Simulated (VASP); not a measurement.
# SmMg2Bi2 (P-3m1) in VASP: relaxation of cell and atoms with PBEsol

Aim: the relaxation of cell and atoms of SmMg2Bi2 with PBEsol.

Everything below comes from runs of VASP 6.6.1. Logs are shortened: lines on timing, memory, paths and dates and some standing lists are left out, and cuts for length are marked.

## Step 1: The cell of the first run

It takes space group P-3m1 (No. 164, trigonal). Conventional cell: a = 4.870 Å, b = 4.870 Å, c = 7.406 Å, α = 90.00°, β = 90.00°, γ = 120.00°. Within 4.4 Å of Sm (site symmetry -3m) lie 6 Bi at 3.33 Å and 6 Mg at 3.86 Å. Mg (site symmetry 3m) has 4 Bi at 2.94 to 2.98 Å and 3 Mg at 3.52 Å and 3 Sm at 3.86 Å within 3.9 Å. Bi (site symmetry 3m) has 4 Mg at 2.94 to 2.98 Å and 3 Sm at 3.33 Å within 3.9 Å.

## Step 2: Relaxation of cell and atoms, PBEsol, collinear spin, ferromagnetic start

File INCAR:

```
ALGO     = Fast           # electronic algorithm
EDIFF    = 1E-6           # SCF threshold, eV
EDIFFG   = -0.005         # ionic threshold
ENCUT    = 600            # plane-wave cutoff, eV
GGA      = PS             # functional
IBRION   = 2              # ionic algorithm
ISIF     = 3              # what is computed and relaxed
ISMEAR   = 0              # smearing method
ISPIN    = 2              # spin polarisation
KPAR     = 4            
LASPH    = True           # aspherical terms in the spheres
LCHARG   = False          # write CHGCAR
LMAXMIX  = 6              # l up to which the mixer works
LORBIT   = 11             # projections on sites
LREAL    = False          # projectors in reciprocal space
LWAVE    = False          # write WAVECAR
MAGMOM   = 5 0 0 0 0      # initial moments
NELM     = 150            # most SCF steps
NSW      = 80             # ionic steps
PREC     = Accurate       # precision mode
SIGMA    = 0.1            # smearing width, eV
```

File KPOINTS:

```
k-points
0
Gamma
  9 9 4
```

File POSCAR:

```
SmMg2Bi2
1.0
    4.8696877763      0.0000000000      0.0000000000
   -2.4348438882      4.2172733228      0.0000000000
    0.0000000000      0.0000000000      7.4057090000
Sm Mg Bi
1 2 2
Direct
    0.0000000000      0.0000000000      0.0000000000
    0.3333333300      0.6666666700      0.3574780000
    0.6666666700      0.3333333300      0.6425220000
    0.3333333300      0.6666666700      0.7595840000
    0.6666666700      0.3333333300      0.2404160000
```

Potentials or basis: VASP PAW PBE potentials, release 64 (Sm, Mg, Bi_d).

Run with:

```sh
> cat potpaw_PBE.64/Sm/POTCAR potpaw_PBE.64/Mg/POTCAR potpaw_PBE.64/Bi_d/POTCAR > POTCAR
> mpirun -np 4 vasp_std > vasp.out
```

OUTCAR:

```text
EDIFF = 1E-6
   EDIFFG = -0.005
   ENCUT = 600
   GGA = PS
   IBRION = 2
   ISIF = 3
   ISMEAR = 0
   ISPIN = 2
   LASPH = True
   LORBIT = 11
   LREAL = False
   NELM = 150
   NSW = 80
   PREC = Accurate

 ion  position               nearest neighbor table
   1  0.000  0.000  0.000-   4 3.33   5 3.33   5 3.33   4 3.33   5 3.33   4 3.33
   2  0.333  0.667  0.357-   5 2.94   5 2.94   5 2.94   4 2.98   3 3.52   3 3.52   3 3.52
   3  0.667  0.333  0.643-   4 2.94   4 2.94   4 2.94   5 2.98   2 3.52   2 3.52   2 3.52
   4  0.333  0.667  0.760-   3 2.94   3 2.94   3 2.94   2 2.98   1 3.33   1 3.33   1 3.33
   5  0.667  0.333  0.240-   2 2.94   2 2.94   2 2.94   3 2.98   1 3.33   1 3.33   1 3.33

  LATTYP: Found a hexagonal cell.
 ALAT       =     4.8696877763
 C/A-ratio  =     1.5207769656

  Lattice vectors:

 A1 = (   4.8696877763,   0.0000000000,   0.0000000000)
 A2 = (  -2.4348438882,   4.2172733228,   0.0000000000)
 A3 = (   0.0000000000,   0.0000000000,   7.4057090000)

Analysis of symmetry for initial positions (statically):
=====================================================================
 Subroutine PRICEL returns:
 Original cell was already a primitive cell.

 Routine SETGRP: Setting up the symmetry group for a
 hexagonal supercell.

 Subroutine GETGRP returns: Found 12 space group operations
 (whereof 12 operations were pure point group operations)
 out of a pool of 24 trial point group operations.

The static configuration has the point symmetry D_3d.

Analysis of symmetry for dynamics (positions and initial velocities):
=====================================================================
 Subroutine PRICEL returns:
 Original cell was already a primitive cell.

 Routine SETGRP: Setting up the symmetry group for a
 hexagonal supercell.

 Subroutine GETGRP returns: Found 12 space group operations
 (whereof 12 operations were pure point group operations)
 out of a pool of 24 trial point group operations.

The dynamic configuration has the point symmetry D_3d.

Analysis of structural, dynamic, and magnetic symmetry:
=====================================================================
 Subroutine PRICEL returns:
 Original cell was already a primitive cell.

 Routine SETGRP: Setting up the symmetry group for a
 hexagonal supercell.

 Subroutine GETGRP returns: Found 12 space group operations
 (whereof 12 operations were pure point group operations)
 out of a pool of 24 trial point group operations.

The overall configuration has the point symmetry D_3d.

 Subroutine INISYM returns: Found 12 space group operations
 (whereof 12 operations are pure point group operations),
 and found     1 'primitive' translations

----------------------------------------------------------------------------------------

                                     Primitive cell

  volume of cell :     152.0896

  direct lattice vectors                    reciprocal lattice vectors
     4.869687776  0.000000000  0.000000000     0.205351974  0.118560018  0.000000000
    -2.434843888  4.217273323  0.000000000     0.000000000  0.237120035  0.000000000
     0.000000000  0.000000000  7.405709000     0.000000000  0.000000000  0.135030961

  length of vectors
     4.869687776  4.869687776  7.405709000     0.237120035  0.237120035  0.135030961

  position of ions in fractional coordinates (direct lattice)
     0.000000000  0.000000000  0.000000000
     0.333333330  0.666666670  0.357478000
     0.666666670  0.333333330  0.642522000
     0.333333330  0.666666670  0.759584000
     0.666666670  0.333333330  0.240416000

  ion indices of the primitive-cell ions
   primitive index   ion index
                 1           1
                 2           2
                 3           3
                 4           4
                 5           5

----------------------------------------------------------------------------------------

[... 31 lines left out ...]
  0.111111  0.111111  0.000000      6.000000
[... 16 lines left out ...]
  0.222222  0.111111  0.250000     12.000000
 -0.111111  0.333333  0.250000     12.000000
 [... further k-points ...]
   k-points           NKPTS =     43   k-points in BZ     NKDIM =     43   number of bands    NBANDS=     33
   number of dos      NEDOS =    301   number of ions     NIONS =      5
   total plane-waves  NPLWV =  96000
   dimension x,y,z NGX =    40 NGY =   40 NGZ =   60
   dimension x,y,z NGXF=    80 NGYF=   80 NGZF=  120
   ions per type =               1   2   2
   NGX,Y,Z   is equivalent  to a cutoff of  13.66, 13.66, 13.47 a.u.
   NGXF,Y,Z  is equivalent  to a cutoff of  27.31, 27.31, 26.94 a.u.
 SYSTEM =  unknown system
   PREC   = accura    normal or accurate (medium, high low for compatibility)
   ISTART =      0    job   : 0-new  1-cont  2-samecut
   ICHARG =      2    charge: 1-file 2-atom 10-const
   ISPIN  =      2    spin polarized calculation?
   LNONCOLLINEAR =      F non collinear calculations
   LSORBIT =      F    spin-orbit coupling
   LASPH  =      T    aspherical Exc in radial PAW
   ENCUT  =  600.0 eV  44.10 Ry    6.64 a.u.   9.73  9.73 14.79*2*pi/ulx,y,z
   NELM   =    150;   NELMIN=  2; NELMDL= -5     # of ELM steps
   EDIFF  = 0.1E-05   stopping-criterion for ELM
   LREAL  =      F    real-space projection
   EDIFFG = -.5E-02   stopping-criterion for IOM
   NSW    =     80    number of steps for IOM
   IBRION =      2    ionic relax: 0-MD 1-quasi-New 2-CG
   NFREE  =      1    steps in history (QN), initial steepest desc. (CG)
   ISIF   =      3    stress and relaxation
   ISYM   =      2    0-nonsym 1-usesym 2-fastsym
   POTIM  = 0.5000    time-step for ionic-motion
   TEBEG  =    0.0;   TEEND  =   0.0 temperature during run
   PSTRESS=    0.0 pullay stress
   NELECT =      50.0000    total number of electrons
   NUPDOWN=      -1.0000    fix difference up-down
   EMIN   =  10.00;   EMAX   =-10.00  energy-range for DOS
   EFERMI =   0.00;   METHOD = LEGACY
   ISMEAR =     0;   SIGMA  =   0.10  broadening in eV -4-tet -1-fermi 0-gaus
   EFERMI_NEDOS =   21; number of points for ismear=-14 and -15
   IALGO  =     68    algorithm
   IMIX   =      4    mixing-type and parameters
     AMIX     =   0.40;   BMIX     =  1.00
     AMIX_MAG =   1.60;   BMIX_MAG =  1.00
  volume/ion in A,a.u.               =      30.42       205.27
  Fermi-wavevector in a.u.,A,eV,Ry     =   1.129878  2.135160 17.369537  1.276625
  Thomas-Fermi vector in A             =   2.266573
   LORBIT       =     11    0 simple, 1 ext, 2 COOP (PROOUT), +10 PAW based schemes
   GGA     = PS    functional components
   LHFCALC =     F    Hartree Fock is set to
   AEXX    =    0.0000 exact exchange contribution
   IVDW    =     0    specifies the selected vdW correction
   LEPSILON=     F    determine dielectric tensor
   LRPA    =     F    only Hartree local field effects (RPA)
 conjugate gradient relaxation of ions
 spin polarized calculation
 RMM-DIIS sequential band-by-band and
 Gauss-broadening in eV      SIGMA  =   0.10
  energy-cutoff  :      600.00
  volume of cell :      152.09
 maximum number of plane-waves:      5094
 NGX is ok and might be reduce to    40
   NGX = 19   NGY = 19   NGZ = 29

--------------------------------------- Ionic step        1  -------------------------------------------

 number of electron      49.9999996 magnetization       5.9804449

 Free energy of the ion-electron system (eV)
  ---------------------------------------------------
  ext. energy  EPLUGINS =         0.00000000
  ---------------------------------------------------
  free energy    TOTEN  =       -24.49261476 eV

  energy without entropy =      -24.42673222  energy(sigma->0) =      -24.45967349

------------------------ aborting loop because EDIFF is reached ----------------------------------------

  FORCE on cell =-STRESS in cart. coord.  units (eV):
  Direction    XX          YY          ZZ          XY          YZ          ZX
  --------------------------------------------------------------------------------------
  -------------------------------------------------------------------------------------
  Total       -1.1414603     -1.1414603      0.3551680      0.0000000      0.0000000      0.0000000
  in kB      -12.0246342    -12.0246342      3.7414929      0.0000000      0.0000000      0.0000000
  external PRESSURE =      -6.7692585 kB  Pullay stress =       0.0000000 kB
[... 98 lines left out ...]
  FREE ENERGIE OF THE ION-ELECTRON SYSTEM (eV)
  ---------------------------------------------------
  free  energy   TOTEN  =       -24.5121764246 eV

  energy  without entropy=      -24.4487452357  energy(sigma->0) =      -24.48046083

[... ionic steps 4 to 21 ...]

--------------------------------------- Ionic step       22  -------------------------------------------

 number of electron      50.0000004 magnetization       5.9940797

------------------------ aborting loop because EDIFF is reached ----------------------------------------
[... 73 lines left out ...]
--------------------------------------- Ionic step       24  -------------------------------------------

 number of electron      50.0000004 magnetization       5.9941182

 Free energy of the ion-electron system (eV)
  ---------------------------------------------------
  ext. energy  EPLUGINS =         0.00000000
  ---------------------------------------------------
  free energy    TOTEN  =       -24.53266903 eV

  energy without entropy =      -24.47012083  energy(sigma->0) =      -24.50139493

 E-fermi :   4.7894     XC(G=0):  -9.2764

 val. band max:        4.7892301476   @ k =   0.1111   0.1111   0.2500
 cond. band min:       4.7896783553   @ k =   0.1111   0.0000   0.5000
 fundamental gap:      0.0004482077
 Fermi energy:         4.7893636930

 spin component 1

 k-point     1 :       0.0000    0.0000    0.0000
  band No.  band energies     occupation
      1     -35.4334      1.00000
      2     -17.7807      1.00000
      3     -17.7807      1.00000
      4     -17.7677      1.00000
      5     -17.7677      1.00000
      6     -17.7441      1.00000
[... 853 lines left out ...]
     32       6.7993      0.00000
     33       6.8794      0.00000

 [... further k-points ...]

 spin component 2

 k-point     1 :       0.0000    0.0000    0.0000
  band No.  band energies     occupation
      1     -32.8092      1.00000
      2     -17.7795      1.00000
      3     -17.7795      1.00000
      4     -17.7732      1.00000
      5     -17.7732      1.00000
      6     -17.7485      1.00000
[... 887 lines left out ...]
  FREE ENERGIE OF THE ION-ELECTRON SYSTEM (eV)
  ---------------------------------------------------
  free  energy   TOTEN  =       -24.5326690326 eV

  energy  without entropy=      -24.4701208259  energy(sigma->0) =      -24.50139493

 reached required accuracy - stopping structural energy minimisation

 total charge

# of ion       s       p       d       f       tot
--------------------------------------------------
    1        2.023   5.638   0.329   5.629  13.618
    2        0.181   0.127   0.019   0.000   0.327
    3        0.181   0.127   0.019   0.000   0.327
    4        1.427   1.738   9.882   0.000  13.047
    5        1.427   1.738   9.882   0.000  13.047
--------------------------------------------------
tot          5.239   9.368  20.130   5.629  40.366

 magnetization (x)

# of ion       s       p       d       f       tot
--------------------------------------------------
    1       -0.013  -0.084   0.081   5.601   5.585
    2        0.001  -0.001   0.000   0.000   0.000
    3        0.001  -0.001   0.000   0.000   0.000
    4       -0.002  -0.031   0.005   0.000  -0.028
    5       -0.002  -0.031   0.005   0.000  -0.028
--------------------------------------------------
tot         -0.016  -0.148   0.092   5.601   5.530
```

It took 64 min on 4 MPI ranks of Intel Xeon Platinum 8488C (Sapphire Rapids), shared host; peak memory 0.74 GiB.

Results:

```yaml
Free_energy: -24.5327 eV
Relaxed_volume: 30.00 Å³/atom
Relaxed_cell: a = 4.765 Å, b = 4.765 Å, c = 7.630 Å, α = 90.00°, β = 90.00°, γ = 120.00°
Space_group_after_relaxing_to_0.05_Å: P-3m1 (No. 164)
Energy_gained_by_relaxing: 8.0 meV/atom
Ionic_steps: 24
Pressure_after_relaxing: 0.0 GPa
Largest_force_after_relaxing: 0.004 eV/Å
Band_gap_on_the_k_mesh: zero (filled and empty bands overlap)
Net_moment: 5.99 μB per cell
Site_moments: Sm +5.58; Mg +0.00; Bi -0.03 μB
Valence_electrons_inside_the_program's_atomic_spheres: Sm 13.62; Mg 0.33; Bi 13.05
```

Forces on the atoms (eV/Å):
```
Sm   0.000  0.000  0.000
Mg   0.000  0.000  0.001
Mg   0.000  0.000 -0.001
Bi   0.000  0.000 -0.004
Bi   0.000  0.000  0.004
```

The path:
```tsv
step	energy change (eV)	largest force (eV/Å)	pressure (GPa)	volume (Å³)
1	0.0000	0.1060	-0.68	152.09
2	-0.0179	0.1369	0.09	149.27
3	-0.0196	0.1510	0.42	148.12
4	-0.0271	0.1567	0.19	148.95
5	-0.0312	0.1607	-0.04	149.86
6	-0.0315	0.1611	-0.09	150.19
7	-0.0364	0.1086	-0.07	150.16
8	-0.0396	0.0297	-0.03	150.13
9	-0.0397	0.0446	-0.02	150.12
10	-0.0397	0.0281	-0.02	150.12
11	-0.0399	0.0214	0.00	149.99
12	-0.0400	0.0059	0.10	149.68
13	-0.0400	0.0163	0.06	149.80
14	-0.0400	0.0075	0.05	149.75
15	-0.0400	0.0102	0.00	150.02
16	-0.0401	0.0029	-0.01	149.98
17	-0.0401	0.0131	0.02	149.99
18	-0.0400	0.0041	-0.01	150.14
19	-0.0400	0.0015	-0.04	150.13
20	-0.0400	0.0091	-0.04	150.08
21	-0.0401	0.0111	-0.06	150.04
22	-0.0401	0.0091	-0.03	150.01
23	-0.0401	0.0082	-0.02	150.00
24	-0.0401	0.0042	0.00	150.01
```

Final structure:
```
Sm Mg Bi
1.0
     4.76475    0.00000    0.00000
    -2.38237    4.12639    0.00000
     0.00000    0.00000    7.62955
Sm Mg Bi
1 2 2
Direct
  0.00000 0.00000 0.00000
  0.33333 0.66667 0.36833
  0.66667 0.33333 0.63167
  0.33333 0.66667 0.75803
  0.66667 0.33333 0.24197
```

Caveat: the magnetic or orbital state may not be the lowest; the PAW data sets were made with another functional, which shifts forces and pressure a little; spin-orbit coupling is left out, which moves the levels of the heavy elements; without U or exact exchange the f levels are misplaced, which can shift volumes.
